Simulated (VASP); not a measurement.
# TeW2 under several levels and settings, part 2 of 3

Several runs on TeW2, each with its own level, job or cell. The cell is invented: other elements were put on sites of a known structure type. It may not be a known or stable phase. Left out of this account: 3 further runs (optics: it ended without a result to show; density of states: its DOS was misread).

VASP 6.6.1, plane waves and PAW; the level of theory is named at each step.

Still holding for the runs below: This run has no spin polarisation, although W can carry a moment. The k-mesh is coarse for a metal.

So far, pressure (GPa): step 2 (rough relaxation of the start cell) -0.0354.

## 3. Reference run

Level of this step: PBE, no spin polarisation; plane waves and PAW (Te, W); invented cell (VASP).

A single point writes out density, ELF and potential.

Contents of INCAR:

```
SYSTEM = TeW2
PREC = Accurate
ENCUT = 400
EDIFF = 1E-06
NELM = 100
ISMEAR = -1
SIGMA = 0.05
LREAL = .FALSE.
ALGO = Normal
GGA = PE
NBANDS = 15
LORBIT = 11
LWAVE = .FALSE.
LCHARG = .TRUE.
ISIF = 2
LELF = .TRUE.
LVHAR = .TRUE.
```

Contents of POSCAR:

```
TeW2
1.0
    0.0000000000      3.1174720949      3.1174720949
    3.1174720949      0.0000000000      3.1174720949
    3.1174720949      3.1174720949      0.0000000000
Te W
1 2
Direct
    0.0000000000      0.0000000000      0.0000000000
    0.2500000000      0.2500000000      0.2500000000
    0.7500000000      0.7500000000      0.7500000000
```

Contents of KPOINTS:

```
Automatic mesh
0
Gamma
6 6 6
0 0 0
```

PAW data sets: Te and W (PBE family, release 64).

Run with:

```console
mpirun -np 1 vasp_std
```

Log:

```text
[... set-up lines as in an earlier step ...]
 entering main loop
       N       E                     dE             d eps       ncg     rms          rms(c)
DAV:   1     0.438430948156E+02    0.43843E+02   -0.61728E+03   480   0.814E+02
DAV:   2    -0.220484713932E+02   -0.65892E+02   -0.61151E+02   650   0.196E+02
DAV:   3    -0.251701132557E+02   -0.31216E+01   -0.30130E+01   678   0.388E+01
DAV:   4    -0.252179818230E+02   -0.47869E-01   -0.47790E-01   579   0.518E+00
DAV:   5    -0.252190661354E+02   -0.10843E-02   -0.10842E-02   686   0.692E-01    0.230E+01
DAV:   6    -0.245406152368E+02    0.67845E+00   -0.14570E+00   632   0.669E+00    0.105E+01
DAV:   7    -0.244195129187E+02    0.12110E+00   -0.24661E-01   659   0.301E+00    0.282E+00
DAV:   8    -0.244082911086E+02    0.11222E-01   -0.16115E-02   557   0.669E-01    0.558E-01
DAV:   9    -0.244078079068E+02    0.48320E-03   -0.21693E-03   564   0.266E-01    0.284E-01
DAV:  10    -0.244077949399E+02    0.12967E-04   -0.20392E-04   624   0.767E-02    0.540E-02
DAV:  11    -0.244077943406E+02    0.59927E-06   -0.11359E-05   578   0.225E-02    0.152E-02
DAV:  12    -0.244077909958E+02    0.33448E-05   -0.65314E-07   367   0.498E-03    0.321E-03
DAV:  13    -0.244077908667E+02    0.12912E-06   -0.88248E-08   282   0.271E-03
   1 F= -.24407791E+02 E0= -.24389178E+02  d E =-.372254E-01
```

Run time: 7.6 s. Hardware: 1 MPI rank of Intel Xeon 6975P-C (Granite Rapids), shared host; peak memory 0.16 GiB.

From OUTCAR (step 3):

```text
  LATTYP: Found a face centered cubic cell.
 ALAT       =     6.2349441898

The static configuration has the point symmetry O_h .

 Found     16 irreducible k-points:

   k-points           NKPTS =     16   k-points in BZ     NKDIM =     16   number of bands    NBANDS=     15

   dimension x,y,z NGX =    30 NGY =   30 NGZ =   30
   dimension x,y,z NGXF=    60 NGYF=   60 NGZF=   60

   ENCUT  =  400.0 eV  29.40 Ry    5.42 a.u.   7.19  7.19  7.19*2*pi/ulx,y,z

   NELECT =      18.0000    total number of electrons

 E-fermi :   8.0415

 k-point     1 :       0.0000    0.0000    0.0000
  band No.  band energies     occupation
    ...
      3       1.8909      2.00000
      4       1.8909      2.00000
      5       4.7458      2.00000
      6       4.7458      2.00000
      7       7.3406      2.00000
      8       9.5093      0.00000
      9       9.5093      0.00000
     10       9.5093      0.00000
     11      11.6019      0.00000
     12      11.6019      0.00000
    ...

 k-point     2 :       0.1667    0.0000    0.0000
  band No.  band energies     occupation
    ...
      2       1.5649      2.00000
      3       2.0417      2.00000
      4       2.0417      2.00000
      5       4.9666      2.00000
      6       4.9666      2.00000
      7       8.2764      0.01804
      8       8.5196      0.00014
      9       8.9579      0.00000
     10       8.9579      0.00000
     11      10.0726      0.00000
    ...

  Total        0.0511235      0.0511235      0.0511235     -0.0000000      0.0000000      0.0000000
  in kB        1.3517404      1.3517404      1.3517404     -0.0000000      0.0000000      0.0000000
  external PRESSURE =       1.3517404 kB  Pullay stress =       0.0000000 kB

 POSITION                                       TOTAL-FORCE (eV/Angst)
 -----------------------------------------------------------------------------------
      0.00000      0.00000      0.00000        -0.000000      0.000000     -0.000000
      1.55874      1.55874      1.55874         0.000000      0.000000      0.000000
      4.67621      4.67621      4.67621        -0.000000     -0.000000     -0.000000
 -----------------------------------------------------------------------------------
    total drift:                               -0.000000      0.000000      0.000000

  FREE ENERGIE OF THE ION-ELECTRON SYSTEM (eV)
  ---------------------------------------------------
  free  energy   TOTEN  =       -24.4077908667 eV

  energy  without entropy=      -24.3705654354  energy(sigma->0) =      -24.38917815

 total charge
# of ion       s       p       d       tot
------------------------------------------
    1        1.279   2.028   0.281   3.588
    2        0.538   0.441   4.222   5.201
    3        0.538   0.441   4.222   5.201
--------------------------------------------------
tot          2.356   2.909   8.725  13.990

[... 2 parts as in an earlier step ...]

[... 7 further parts left out ...]
```

Numbers from this step:

| Property | Result |
| --- | --- |
| SCF cycles | 13 |
| irreducible k-points | 16 |
| free energy (TOTEN) | -24.41 eV |
| energy at zero smearing | -24.39 eV |
| Fermi energy | 8.041 eV |
| pressure | 0.1352 GPa |

Electrostatic potential energy in the ac plane of a cell with a along [110], b along [-110] and c along [001] of the cube at fractional y = 0.000, with atoms of Te and W within 0.2 Å of it. With pseudopotentials it is smooth inside the atoms' cores, unlike the true potential.

Ten even steps from '0' (-85 eV) to '9' (4 eV), each cell a mean:
```
0048999998400027999999720
1378887888731258888888852
7888776778887788876678887
9998765678999998766667899
9998765678999999766667999
9998766678999999876678999
9999887889999999987789999
9999999999999999999999999
9999999999999999999999999
9999988899999999988889999
9999877789999999877778999
9998766678999999866678999
9998765678999998765567899
8998766678998898766668898
4688877788864578877778875
0168888888610037888888730
0048999998400016999999610
```
Columns run along a (8.8 Å; values clipped at the 3rd and 97th percentile), rows up along c (6.2 Å), edges of the conventional cell, whose origin can differ from the input's. Atoms in or near the plane, at fractional coordinates: Te at (0.00, 0.00), Te at (0.50, 0.00), W at (0.25, 0.25), W at (0.75, 0.25), W at (0.25, 0.75), W at (0.75, 0.75).

ELF in the ac plane of a cell with a along [110], b along [-110] and c along [001] of the cube at fractional y = 0.000, with atoms of Te and W within 0.2 Å of it. It is the smooth field of the valence electrons, not physical close to the nuclei.

Ten even steps from '_' (0.00) to '@' (0.77), each cell a mean:
```
##@@@@%%**++++++**%%@@%%##%%@@@@##++++++++##@@@@##
@@@@@@##==------==##@@@@@@@@@@%%++--------++%%@@@@
%%%%##++::..__..::++##%%%%%%%%**--..____..--**%%%%
++++==--..______..--==++++++++==::________::==++++
------::..______..::----------::..________..::----
::::::::..______..::::::::::::::....____..::::::::
....::::::::--::::::::......::::::::::::::::::::..
__..::--====++====--::..__....::--==++++==--::....
__..::--==++**++==--::..____..::==++****++==::..__
....::::----==----::::........::----====----::....
..::::::::......::::::::....::::::::......::::::..
::::::::..______..::::::::::::::..________..::::::
====--::..______..::--========--..________..--====
####**--..______..--**######**++::________::++**##
@@@@%%**--::..::--**%%@@@@@@@@##==::....::==##@@@@
%%@@@@%%++======++%%@@@@%%%%@@@@**========**@@@@%%
**%%@@%%**********%%@@%%**##@@@@##********##@@@@##
```
Columns run along a (8.8 Å), rows up along c (6.2 Å), edges of the conventional cell, whose origin can differ from the input's. Atoms in or near the plane, at fractional coordinates: Te at (0.00, 0.00), Te at (0.50, 0.00), W at (0.25, 0.25), W at (0.75, 0.25), W at (0.25, 0.75), W at (0.75, 0.75).

Valence density in the ac plane of a cell with a along [110], b along [-110] and c along [001] of the cube at fractional y = 0.000, with atoms of Te and W within 0.2 Å of it. It is the smooth field of the valence electrons, not physical close to the nuclei.

Ten even steps from '0' (-0.30 e/Å³) to '9' (0.90 e/Å³), each cell a mean:
```
1466545456641266554455662
5666566656665666556655666
6655678765566655667766556
4445789875444445679976544
3345789875433334679976433
3334678754333333568865333
2333456543332233456654332
2233445433322223344443322
2233344433322223344443322
2233455543322233345543332
2334567653332333467764333
3334688864333334578875433
3345789875433344679976443
5555678765555555678876555
6665667665666666567765666
4666555556654466555555664
0366544456630156544445651
```
Columns run along a (8.8 Å), rows up along c (6.2 Å), edges of the conventional cell, whose origin can differ from the input's. Atoms in or near the plane, at fractional coordinates: Te at (0.00, 0.00), Te at (0.50, 0.00), W at (0.25, 0.25), W at (0.75, 0.25), W at (0.25, 0.75), W at (0.75, 0.75).

In this run the pressure is 0.14 GPa, small enough to go on.

## 4. Relaxing cell and atoms (MS2)

This step: MS2, no spin polarisation; plane waves and PAW (Te, W_sv); invented cell (VASP 6.6.1).

Properties are meant for the cell that this level of theory prefers, so cell and atoms are relaxed first (ISIF = 3) until forces and stress are small; EDIFFG sets the threshold.

Contents of INCAR:

```
SYSTEM = TeW2
PREC = Accurate
ENCUT = 400
EDIFF = 1E-06
NELM = 100
ISMEAR = 0
SIGMA = 0.05
LREAL = .FALSE.
ALGO = Normal
METAGGA = MS2
LASPH = .TRUE.
NBANDS = 23
LORBIT = 11
LWAVE = .FALSE.
LCHARG = .FALSE.
IBRION = 2
NSW = 60
ISIF = 3
EDIFFG = -0.01
```

POSCAR is that of step 3.

KPOINTS is that of step 3.

PAW data sets: Te and W_sv (PBE family, release 64).

Run with:

```console
mpirun -np 1 vasp_std
```

Log:

```text
[banner, memory and clock lines left out]
running    1 mpi-ranks, on    1 nodes
 distrk:  each k-point on    1 cores,    1 groups
 distr:  one band on    1 cores,    1 groups

 POSCAR found type information on POSCAR TeW
 POSCAR found :  2 types and       3 ions
|                                                                             |
|               ----> ADVICE to this user running VASP <----                  |
|                                                                             |
|     You enforced a specific xc type in the INCAR file but a different       |
|     [... a line on the potential file left out ...]
|     I HOPE YOU KNOW WHAT YOU ARE DOING!                                     |
|                                                                             |

 LDA part: xc-table for (None), standard interpolation
 POSCAR, INCAR and KPOINTS ok, starting setup
 FFT: planning ... GRIDC
 FFT: planning ... GRID_SOFT
 FFT: planning ... GRID
 WAVECAR not read
 entering main loop
       N       E                     dE             d eps       ncg     rms          rms(c)
DAV:   1     0.302902202878E+03    0.30290E+03   -0.16022E+04   816   0.119E+03
DAV:   2    -0.105243598450E+02   -0.31343E+03   -0.30622E+03   814   0.390E+02
DAV:   3    -0.213940777888E+02   -0.10870E+02   -0.10482E+02   925   0.733E+01
DAV:   4    -0.215493302810E+02   -0.15525E+00   -0.15510E+00   828   0.956E+00
DAV:   5    -0.215520288902E+02   -0.26986E-02   -0.26985E-02   878   0.129E+00    0.438E+01
DAV:   6     0.135330682043E+02    0.35085E+02   -0.32254E+01   750   0.570E+01    0.514E+00
DAV:   7     0.135673397973E+02    0.34272E-01   -0.51210E-01   856   0.575E+00    0.245E+00
DAV:   8     0.136021828156E+02    0.34843E-01   -0.36816E-02   799   0.178E+00    0.595E-01
DAV:   9     0.136040773391E+02    0.18945E-02   -0.37906E-03  1019   0.537E-01    0.295E-01
DAV:  10     0.136041777994E+02    0.10046E-03   -0.17669E-03   813   0.310E-01    0.152E-01
DAV:  11     0.136042289657E+02    0.51166E-04   -0.14552E-04   820   0.922E-02    0.744E-02
DAV:  12     0.136042247018E+02   -0.42639E-05   -0.34265E-05   806   0.348E-02    0.311E-02
DAV:  13     0.136042299577E+02    0.52559E-05   -0.10657E-06   546   0.985E-03    0.434E-03
DAV:  14     0.136042301302E+02    0.17248E-06   -0.14865E-07   396   0.359E-03
   1 F= 0.13604230E+02 E0= 0.13606866E+02  d E =0.136042E+02
 curvature:   0.00 expect dE= 0.000E+00 dE for cont linesearch  0.000E+00
 trial: gam= 0.00000 g(F)=  0.144E-42 g(S)=  0.207E+00 ort = 0.000E+00 (trialstep = 0.100E+01)
 search vector abs. value=  0.207E+00
 bond charge predicted
       N       E                     dE             d eps       ncg     rms          rms(c)
DAV:   1     0.101297962521E+02   -0.34744E+01   -0.78828E+01   750   0.900E+01    0.230E+01
DAV:   2     0.132744578590E+02    0.31447E+01   -0.80242E+00   736   0.256E+01    0.419E+00
DAV:   3     0.137461212744E+02    0.47166E+00   -0.11480E+00   852   0.922E+00    0.368E+00
DAV:   4     0.137736814713E+02    0.27560E-01   -0.16651E-01   743   0.270E+00    0.907E-01
DAV:   5     0.137762056637E+02    0.25242E-02   -0.13403E-02   800   0.909E-01    0.987E-01
DAV:   6     0.137756961217E+02   -0.50954E-03   -0.10467E-03   813   0.246E-01    0.313E-01
DAV:   7     0.137761805510E+02    0.48443E-03   -0.23695E-03   808   0.400E-01    0.635E-02
DAV:   8     0.137761983031E+02    0.17752E-04   -0.99746E-05   852   0.829E-02    0.410E-02
DAV:   9     0.137761921991E+02   -0.61040E-05   -0.66421E-06   791   0.212E-02    0.434E-02
DAV:  10     0.137761922403E+02    0.41171E-07   -0.83426E-06   786   0.240E-02
   2 F= 0.13776192E+02 E0= 0.13779671E+02  d E =0.171962E+00
[...]
3 F= 0.13573437E+02 E0= 0.13575956E+02  d E =-.307930E-01
 curvature:  -0.13 expect dE=-0.250E-04 dE for cont linesearch -0.250E-04
 ZBRENT: interpolating
 opt :   0.2919  next Energy=    13.573413 (dE=-0.308E-01)
 bond charge predicted
       N       E                     dE             d eps       ncg     rms          rms(c)
DAV:   1     0.135731961693E+02   -0.24187E-03   -0.47823E-03   786   0.721E-01    0.149E-01
DAV:   2     0.135733919606E+02    0.19579E-03   -0.49810E-04   772   0.187E-01    0.335E-02
DAV:   3     0.135734173634E+02    0.25403E-04   -0.67479E-05   859   0.687E-02    0.226E-02
DAV:   4     0.135734131287E+02   -0.42347E-05   -0.87219E-06   622   0.189E-02    0.591E-03
DAV:   5     0.135734117194E+02   -0.14093E-05   -0.25011E-06   629   0.134E-02    0.687E-03
DAV:   6     0.135734098381E+02   -0.18813E-05   -0.12496E-06   368   0.938E-03    0.312E-03
DAV:   7     0.135734102132E+02    0.37515E-06   -0.40478E-07   368   0.639E-03
   4 F= 0.13573410E+02 E0= 0.13575926E+02  d E =-.308199E-01
 curvature:  -0.13 expect dE=-0.343E-06 dE for cont linesearch -0.343E-06
 trial: gam=-0.00359 g(F)=  0.138E-43 g(S)=  0.269E-05 ort = 0.748E-03 (trialstep = 0.858E+00)
 search vector abs. value=  0.135E-09
 reached required accuracy - stopping structural energy minimisation
```

Elapsed: 2.1 min, on 1 MPI rank; peak memory 0.18 GiB.

Parts of OUTCAR (step 4):

```text
The static configuration has the point symmetry O_h .

 Found     16 irreducible k-points:

   k-points           NKPTS =     16   k-points in BZ     NKDIM =     16   number of bands    NBANDS=     23

   NELECT =      34.0000    total number of electrons

 E-fermi :  10.2060

 k-point     1 :       0.0000    0.0000    0.0000
  band No.  band energies     occupation
    ...
     11       3.8295      2.00000
     12       3.8295      2.00000
     13       6.7189      2.00000
     14       6.7189      2.00000
     15       9.6270      2.00000
     16      11.7858      0.00000
     17      11.7859      0.00000
     18      11.7859      0.00000
     19      14.0155      0.00000
     20      14.0155      0.00000
    ...

 k-point     2 :       0.1667    0.0000    0.0000
  band No.  band energies     occupation
    ...
     10       3.5140      2.00000
     11       3.9968      2.00000
     12       3.9968      2.00000
     13       6.9513      2.00000
     14       6.9513      2.00000
     15      10.5787      0.00000
     16      10.7414      0.00000
     17      11.1942      0.00000
     18      11.1942      0.00000
     19      12.3483      0.00000
    ...

  Total       -0.0074730     -0.0074730     -0.0074730      0.0000000     -0.0000000      0.0000000
  in kB       -0.2034753     -0.2034753     -0.2034753      0.0000000     -0.0000000      0.0000000
  external PRESSURE =      -0.2034753 kB  Pullay stress =       0.0000000 kB

  energy-cutoff  :      400.00
  volume of cell :       58.84
      direct lattice vectors                 reciprocal lattice vectors
    -0.000000000  3.087131905  3.087131905    -0.161962629  0.161962629  0.161962629
     3.087131905 -0.000000000  3.087131905     0.161962629 -0.161962629  0.161962629
     3.087131905  3.087131905 -0.000000000     0.161962629  0.161962629 -0.161962629

 POSITION                                       TOTAL-FORCE (eV/Angst)
 -----------------------------------------------------------------------------------
     -0.00000      3.08713      3.08713         0.000000     -0.000000     -0.000000
      1.54357      1.54357      1.54357        -0.000000      0.000000      0.000000
      4.63070      4.63070      4.63070         0.000000     -0.000000      0.000000
 -----------------------------------------------------------------------------------
    total drift:                               -0.000000      0.000000      0.000000

  FREE ENERGIE OF THE ION-ELECTRON SYSTEM (eV)
  ---------------------------------------------------
  free  energy   TOTEN  =        13.5734102132 eV

  energy  without entropy=       13.5784426369  energy(sigma->0) =       13.57592643

 total charge
# of ion       s       p       d       tot
------------------------------------------
    1        1.296   2.065   0.303   3.665
    2        2.341   6.191   3.503  12.035
    3        2.341   6.191   3.503  12.035
--------------------------------------------------
tot          5.979  14.447   7.310  27.736

[... 7 parts as in an earlier step ...]

[... 5 further parts left out ...]
```

CONTCAR:

```
TeW2
   1.00000000000000
    -0.0000000000000000    3.0871319047793722    3.0871319047793722
     3.0871319047793717   -0.0000000000000000    3.0871319047793722
     3.0871319047793717    3.0871319047793722   -0.0000000000000000
  Te              W
     1     2
Direct
     1.0000000000000000    0.0000000000000000    0.0000000000000000
     0.2500000000000000    0.2500000000000000    0.2500000000000000
     0.7500000000000000    0.7500000000000000    0.7500000000000000
```

The PAW data sets were made with PBE, which is usual practice but a small mismatch for other functionals.

Step by step:

| step | energy less that of the first step (eV) | largest force (eV/Å) | pressure (GPa) | volume (Å³) |
| --- | --- | --- | --- | --- |
| 1 | 0.0000 | 0.0000 | -5.48 | 60.60 |
| 2 | 0.1720 | 0.0000 | 16.87 | 54.73 |
| 3 | -0.0308 | 0.0000 | -0.17 | 58.89 |
| 4 | -0.0308 | 0.0000 | -0.02 | 58.84 |

| conventional cell, symmetrised | before | after | change |
| --- | --- | --- | --- |
| a (Å) | 6.235 | 6.174 | -1.0 % |
| b (Å) | 6.235 | 6.174 | -1.0 % |
| c (Å) | 6.235 | 6.174 | -1.0 % |
| volume (Å³/atom) | 20.20 | 19.61 | -2.9 % |

The relaxed structure:

```cif
data_structure
_symmetry_space_group_name_H-M 'P 1'
_symmetry_Int_Tables_number 1
_cell_length_a 4.3659
_cell_length_b 4.3659
_cell_length_c 4.3659
_cell_angle_alpha 60.000
_cell_angle_beta 60.000
_cell_angle_gamma 60.000
_cell_volume 58.84
loop_
_atom_site_label
_atom_site_type_symbol
_atom_site_fract_x
_atom_site_fract_y
_atom_site_fract_z
_atom_site_occupancy
Te1 Te 0.00000 0.00000 0.00000 1
W2 W 0.25000 0.25000 0.25000 1
W3 W 0.75000 0.75000 0.75000 1
```

Numbers from this step:

```yaml
electrons: 34
bands: 23
free_energy_toten: 13.57 eV
energy_at_zero_smearing: 13.58 eV
fermi_energy: 10.21 eV
pressure: -0.02035 GPa
scf_cycles_over_all_ionic_steps: 40
```

It ends with forces that vanish by symmetry and a pressure of -0.02 GPa.

(Continued in part 3 of 3.)

[Lines on the potential files, build, host, timing and source positions are cut from VASP's logs without a mark.]

[Logs are printed without paths, hosts, clocks, repeated set-up lines and the standing remarks that a program may print on its own settings, such as how far it seeks lower states.]

[Hosts, paths, dates, database ids (printed as entryN), source tags and the programs' standing remarks are cut or masked in the printed files.]

[A measured line is paired with the nearest computed mode of its activity, which favours agreement.]

[In band tables of VASP the shares of atoms and orbitals are scaled to a sum of 1 inside the atoms' spheres.]
